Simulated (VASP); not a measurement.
# LiBH4 (P1) in VASP: single point with PBE

Aim: the single point of LiBH4 with PBE.

All numbers are computed with VASP 6.6.1; they aren't measurements. Logs are shortened: lines on timing, memory, paths and dates and some standing lists are left out, and cuts for length are marked.

## 1. Starting point

The typed cell holds 24 atoms: a = 6.835 Å, b = 6.896 Å, c = 6.907 Å, α = 109.98°, β = 105.13°, γ = 110.68°.

The cell was built by a generator and needn't be a form met in nature.

## 2. Single point, PBE

Contents of INCAR:

```
  ALGO = Fast
  EDIFF = 1E-6
  ENCUT = 520
  GGA = PE
  ISIF = 2
  ISMEAR = 0
  LASPH = True
  LCHARG = True
  LELF = True
  LREAL = Auto
  LVHAR = True
  LWAVE = False
  NBANDS = 38
  NELM = 100
  PREC = Accurate
  SIGMA = 0.02
```

Contents of KPOINTS:

```
k-points
0
Gamma
  4 4 4
```

Contents of POSCAR:

```
LiBH4
1.0
    6.8349941973     -0.0017782047      0.0083217905
   -2.4336427492      6.4522905966     -0.0062962334
   -1.8111783335     -3.2004027339      5.8469228240
Li B H
4 4 16
Direct
    0.7608507715      0.7504755984      0.7617830393
    0.0633584892      0.3289703287      0.9856024178
    0.3281259777      0.9930787163      0.0756026770
    0.0074694737      0.1201662433      0.3619642841
    0.6433467457      0.9704775182      0.0287371991
    0.9908165678      0.6213474028      0.9618178481
    0.3468209850      0.3596073200      0.3291797877
    0.9835301070      0.0077784708      0.6424534049
    0.5573945662      0.7574841766      0.9078086910
    0.8449391997      0.5115730697      0.7629376868
    0.5381358349      0.5308925862      0.4509946069
    0.8251979189      0.0239236446      0.6871813290
    0.8445312595      0.0749929141      0.0574892435
    0.9282242782      0.5231475468      0.0689636468
    0.1976345235      0.4145460668      0.3484730925
    0.1373834384      0.2067909629      0.7044540235
    0.5381003314      0.0506446230      0.9385679779
    0.1759191597      0.6358274351      0.9628119782
    0.3283027692      0.2955440204      0.1324458188
    0.0684352007      0.9183286292      0.7396515128
    0.6430629282      0.0051601842      0.2157052841
    0.0168479011      0.8207775325      0.0595517906
    0.3305659858      0.2005683489      0.3783443051
    0.9010055867      0.8778966606      0.4374783546
```

Potentials or basis: VASP PAW PBE potentials, release 64 (Li_sv, B, H).

Run with:

```console
cat potpaw_PBE.64/Li_sv/POTCAR potpaw_PBE.64/B/POTCAR potpaw_PBE.64/H/POTCAR > POTCAR
mpirun -np 1 vasp_std > vasp.out
```

OUTCAR:

```text
EDIFF = 1E-6
   ENCUT = 520
   GGA = PE
   ISIF = 2
   ISMEAR = 0
   LASPH = True
   LREAL = Auto
   NELM = 100
   PREC = Accurate

 ion  position               nearest neighbor table
   1  0.761  0.750  0.762-
   2  0.063  0.329  0.986-   6 2.29
   3  0.328  0.993  0.076-   5 2.31
   4  0.007  0.120  0.362-   8 2.34
   5  0.643  0.970  0.029-  17 1.22   9 1.22  13 1.23  21 1.23   3 2.31
   6  0.991  0.621  0.962-  14 1.22  10 1.22  22 1.23  18 1.23   2 2.29
   7  0.347  0.360  0.329-  11 1.21  15 1.23  19 1.23  23 1.23
   8  0.984  0.008  0.642-  24 1.22  20 1.22  12 1.23  16 1.23   4 2.34
   9  0.557  0.757  0.908-   5 1.22
  10  0.845  0.512  0.763-   6 1.22
  11  0.538  0.531  0.451-   7 1.21
  12  0.825  0.024  0.687-   8 1.23
  13  0.845  0.075  0.057-   5 1.23
  14  0.928  0.523  0.069-   6 1.22
[... 8 lines left out ...]
  23  0.331  0.201  0.378-   7 1.23
  24  0.901  0.878  0.437-   8 1.22

  LATTYP: Found a triclinic cell.
 ALAT       =     6.8349994946
 B/A-ratio  =     2.6657085706
 C/A-ratio  =     1.1425068575
 COS(alpha) =     0.0044295216
 COS(beta)  =     0.5634080276
 COS(gamma) =     0.7849620746

  Lattice vectors:

 A1 = (  -6.8349941973,   0.0017782047,  -0.0083217905)
 A2 = ( -14.2924528103,   9.6562497399,  -5.8698626384)
 A3 = (  -4.4013514481,  -6.4505123919,  -0.0020255571)

Analysis of symmetry for initial positions (statically):
=====================================================================
 Subroutine PRICEL returns:
 Original cell was already a primitive cell.

 Routine SETGRP: Setting up the symmetry group for a
 triclinic supercell.

 Subroutine GETGRP returns: Found  1 space group operations
 (whereof  1 operations were pure point group operations)
 out of a pool of  2 trial point group operations.

The static configuration has the point symmetry C_1 .

Analysis of symmetry for dynamics (positions and initial velocities):
=====================================================================
 Subroutine PRICEL returns:
 Original cell was already a primitive cell.

 Routine SETGRP: Setting up the symmetry group for a
 triclinic supercell.

 Subroutine GETGRP returns: Found  1 space group operations
 (whereof  1 operations were pure point group operations)
 out of a pool of  2 trial point group operations.

The dynamic configuration has the point symmetry C_1 .

 Subroutine INISYM returns: Found  1 space group operations
 (whereof  1 operations are pure point group operations),
 and found     1 'primitive' translations

----------------------------------------------------------------------------------------

                                     Primitive cell

  volume of cell :     257.8563

  direct lattice vectors                    reciprocal lattice vectors
     6.834994197 -0.001778205  0.008321791     0.146228316  0.055227366  0.075526116
    -2.433642749  6.452290597 -0.006296233    -0.000062966  0.155042765  0.084845527
    -1.811178334 -3.200402734  5.846922824    -0.000208191  0.000088353  0.171014006

  length of vectors
     6.834999495  6.895992359  6.907202844     0.173600048  0.176739996  0.171014156

  position of ions in fractional coordinates (direct lattice)
     0.760850772  0.750475598  0.761783039
     0.063358489  0.328970329  0.985602418
     0.328125978  0.993078716  0.075602677
     0.007469474  0.120166243  0.361964284
     0.643346746  0.970477518  0.028737199
     0.990816568  0.621347403  0.961817848
[... 16 lines left out ...]
     0.330565986  0.200568349  0.378344305
     0.901005587  0.877896661  0.437478355

  ion indices of the primitive-cell ions
   primitive index   ion index
                 1           1
                 2           2
                 3           3
                 4           4
                 5           5
                 6           6
[... 16 lines left out ...]
                23          23
                24          24

----------------------------------------------------------------------------------------

 KPOINTS: k-points

Automatic generation of k-mesh.
 Grid dimensions read from file:
 generate k-points for:    4    4    4

 Generating k-lattice:

  Cartesian coordinates                     Fractional coordinates (reciprocal lattice)
     0.036557079  0.013806841  0.018881529     0.250000000 -0.000000000  0.000000000
    -0.000015741  0.038760691  0.021211382     0.000000000  0.250000000 -0.000000000
    -0.000052048  0.000022088  0.042753501     0.000000000  0.000000000  0.250000000

  Length of vectors
     0.043400012  0.044184999  0.042753539

  Shift w.r.t. Gamma in fractional coordinates (k-lattice)
     0.000000000  0.000000000  0.000000000

 Subroutine IBZKPT returns following result:
 ===========================================

 Found     36 irreducible k-points:

 Following reciprocal coordinates:
            Coordinates               Weight
  0.000000  0.000000  0.000000      1.000000
  0.250000  0.000000  0.000000      2.000000
  0.500000  0.000000  0.000000      1.000000
  0.000000  0.250000 -0.000000      2.000000
  0.250000  0.250000 -0.000000      2.000000
  0.500000  0.250000 -0.000000      2.000000
[... 16 lines left out ...]
 -0.000000 -0.250000  0.250000      2.000000
  0.250000 -0.250000  0.250000      2.000000
 [... further k-points ...]
   k-points           NKPTS =     36   k-points in BZ     NKDIM =     36   number of bands    NBANDS=     38
   number of dos      NEDOS =    301   number of ions     NIONS =     24
   total plane-waves  NPLWV = 157464
   dimension x,y,z NGX =    54 NGY =   54 NGZ =   54
   dimension x,y,z NGXF=   108 NGYF=  108 NGZF=  108
   ions per type =               4   4  16
   NGX,Y,Z   is equivalent  to a cutoff of  13.13, 13.02, 13.00 a.u.
   NGXF,Y,Z  is equivalent  to a cutoff of  26.27, 26.04, 25.99 a.u.
 SYSTEM =  unknown system
   PREC   = accura    normal or accurate (medium, high low for compatibility)
   ISTART =      0    job   : 0-new  1-cont  2-samecut
   ICHARG =      2    charge: 1-file 2-atom 10-const
   ISPIN  =      1    spin polarized calculation?
   LNONCOLLINEAR =      F non collinear calculations
   LSORBIT =      F    spin-orbit coupling
   LASPH  =      T    aspherical Exc in radial PAW
   ENCUT  =  520.0 eV  38.22 Ry    6.18 a.u.  12.71 12.82 12.84*2*pi/ulx,y,z
   NELM   =    100;   NELMIN=  2; NELMDL= -5     # of ELM steps
   EDIFF  = 0.1E-05   stopping-criterion for ELM
   LREAL  =      T    real-space projection
   EDIFFG = 0.1E-04   stopping-criterion for IOM
   NSW    =      0    number of steps for IOM
   IBRION =     -1    ionic relax: 0-MD 1-quasi-New 2-CG
   NFREE  =      0    steps in history (QN), initial steepest desc. (CG)
   ISIF   =      2    stress and relaxation
   ISYM   =      2    0-nonsym 1-usesym 2-fastsym
   POTIM  = 0.5000    time-step for ionic-motion
   TEBEG  =    0.0;   TEEND  =   0.0 temperature during run
   PSTRESS=    0.0 pullay stress
   NELECT =      40.0000    total number of electrons
   NUPDOWN=      -1.0000    fix difference up-down
   EMIN   =  10.00;   EMAX   =-10.00  energy-range for DOS
   EFERMI =   0.00;   METHOD = LEGACY
   ISMEAR =     0;   SIGMA  =   0.02  broadening in eV -4-tet -1-fermi 0-gaus
   EFERMI_NEDOS =   21; number of points for ismear=-14 and -15
   IALGO  =     68    algorithm
   IMIX   =      4    mixing-type and parameters
     AMIX     =   0.40;   BMIX     =  1.00
     AMIX_MAG =   1.60;   BMIX_MAG =  1.00
  volume/ion in A,a.u.               =      10.74        72.50
  Fermi-wavevector in a.u.,A,eV,Ry     =   0.879634  1.662268 10.527600  0.773757
  Thomas-Fermi vector in A             =   1.999885
   LORBIT       =      0    0 simple, 1 ext, 2 COOP (PROOUT), +10 PAW based schemes
   GGA     = PE    functional components
   LHFCALC =     F    Hartree Fock is set to
   AEXX    =    0.0000 exact exchange contribution
   IVDW    =     0    specifies the selected vdW correction
   LEPSILON=     F    determine dielectric tensor
   LRPA    =     F    only Hartree local field effects (RPA)
 non-spin polarized calculation
 RMM-DIIS sequential band-by-band and
 Gauss-broadening in eV      SIGMA  =   0.02
  energy-cutoff  :      520.00
  volume of cell :      257.86
 maximum number of plane-waves:      6960
 NGX is ok and might be reduce to    54
   NGX = 25   NGY = 25   NGZ = 25

 number of electron      39.9999999 magnetization

 Free energy of the ion-electron system (eV)
  ---------------------------------------------------
  ext. energy  EPLUGINS =         0.00000000
  ---------------------------------------------------
  free energy    TOTEN  =       -96.33018299 eV

  energy without entropy =      -96.33018299  energy(sigma->0) =      -96.33018299

 E-fermi :  -4.1308     XC(G=0):  -6.5067

 val. band max:       -4.2318143448   @ k =   0.0000   0.0000   0.0000
 cond. band min:       2.4785593383   @ k =   0.0000   0.0000   0.0000
 fundamental gap:      6.7103736832
 Fermi energy:        -4.1307839289

 k-point     1 :       0.0000    0.0000    0.0000
  band No.  band energies     occupation
      1     -47.4214      2.00000
      2     -47.3357      2.00000
      3     -47.3182      2.00000
      4     -47.1424      2.00000
      5     -10.7809      2.00000
      6      -9.9963      2.00000
[... 24 lines left out ...]
     31       5.6184      0.00000
     32       5.7670      0.00000

 k-point     2 :       0.2500    0.0000    0.0000
  band No.  band energies     occupation
      1     -47.4214      2.00000
      2     -47.3357      2.00000
      3     -47.3182      2.00000
      4     -47.1424      2.00000
      5     -10.6872      2.00000
      6     -10.0650      2.00000
[... 24 lines left out ...]
     31       5.5789      0.00000
     32       5.7297      0.00000
[... 733 lines left out ...]
     31       5.5385      0.00000
     32       5.7727      0.00000

 k-point    24 :       0.2500   -0.2500    0.2500
  band No.  band energies     occupation
      1     -47.4214      2.00000
      2     -47.3357      2.00000
      3     -47.3182      2.00000
      4     -47.1424      2.00000
      5     -10.6134      2.00000
      6     -10.0723      2.00000
[... 24 lines left out ...]
     31       5.3592      0.00000
     32       5.6378      0.00000

 [... further k-points ...]

 [bands above 32 left out]

------------------------ aborting loop because EDIFF is reached ----------------------------------------

  FORCE on cell =-STRESS in cart. coord.  units (eV):
  Direction    XX          YY          ZZ          XY          YZ          ZX
  --------------------------------------------------------------------------------------
  -------------------------------------------------------------------------------------
  Total       -0.2016054     -0.2225878     -0.2335753     -0.0110449     -0.0140008      0.0112793
  in kB       -1.2526654     -1.3830382     -1.4513087     -0.0686267     -0.0869936      0.0700836
  external PRESSURE =      -1.3623374 kB  Pullay stress =       0.0000000 kB

 VOLUME and BASIS-vectors are now :
 -----------------------------------------------------------------------------
  energy-cutoff  :      520.00
  volume of cell :      257.86
      direct lattice vectors                 reciprocal lattice vectors
     6.834994197 -0.001778205  0.008321791     0.146228316  0.055227366  0.075526116
    -2.433642749  6.452290597 -0.006296233    -0.000062966  0.155042765  0.084845527
    -1.811178334 -3.200402734  5.846922824    -0.000208191  0.000088353  0.171014006

 POSITION                                       TOTAL-FORCE (eV/Angst)
 -----------------------------------------------------------------------------------
      1.99430      2.40292      4.45569        -0.001975     -0.002623      0.000401
     -2.15264     -1.03183      5.76120        -0.000679      0.000892      0.002009
     -0.31099      6.16509      0.43852        -0.000232      0.002071     -0.000850
     -0.89697     -0.38310      2.11568        -0.000550      0.000858      0.001931
      1.98343      6.16869      0.16727        -0.000788     -0.000207     -0.002019
      3.51806      0.92915      5.62801        -0.003373     -0.001800      0.001101
[... 16 lines left out ...]
      1.08606      0.08268      2.21364         0.001835     -0.008649      0.003040
      3.22953      4.26274      2.55987         0.003154     -0.001774     -0.008963
 -----------------------------------------------------------------------------------
    total drift:                               -0.000032      0.001334      0.005303

  FREE ENERGIE OF THE ION-ELECTRON SYSTEM (eV)
  ---------------------------------------------------
  free  energy   TOTEN  =       -96.3301829934 eV

  energy  without entropy=      -96.3301829934  energy(sigma->0) =      -96.33018299
```

Wall time 18 min (1 thread of Intel Xeon Platinum 8488C (Sapphire Rapids), shared host); peak memory 0.51 GiB.

What came out:

```
Free energy            : -96.3302 eV
Largest force          : 0.014 eV/Å
Band gap on the k mesh : 6.71 eV, direct
```

Forces in eV/Å, atoms in the order of the input:
```
Li  -0.002 -0.003  0.000
Li  -0.001  0.001  0.002
Li   0.000  0.002 -0.001
Li  -0.001  0.001  0.002
B   -0.001  0.000 -0.002
B   -0.003 -0.002  0.001
B   -0.001 -0.002  0.002
B    0.001 -0.001  0.000
H    0.000 -0.010 -0.006
H   -0.003 -0.001 -0.011
H    0.006  0.009  0.003
H   -0.012  0.000  0.003
H    0.013  0.005  0.000
H   -0.003 -0.006  0.003
H   -0.009  0.002  0.001
H    0.005  0.008  0.003
H   -0.005  0.006 -0.004
H    0.011 -0.001  0.000
H    0.004  0.001 -0.010
H    0.005 -0.011  0.007
H   -0.004 -0.001  0.008
H   -0.004  0.011  0.004
H    0.002 -0.009  0.003
H    0.003 -0.002 -0.009
```

Caveat: the cutoff is under 1.25 times the usual one of these potentials, so pressure, stress and relaxed cells hold a basis-set (Pulay) error. A hybrid or GW would open this gap; PBE tends to underestimate it.
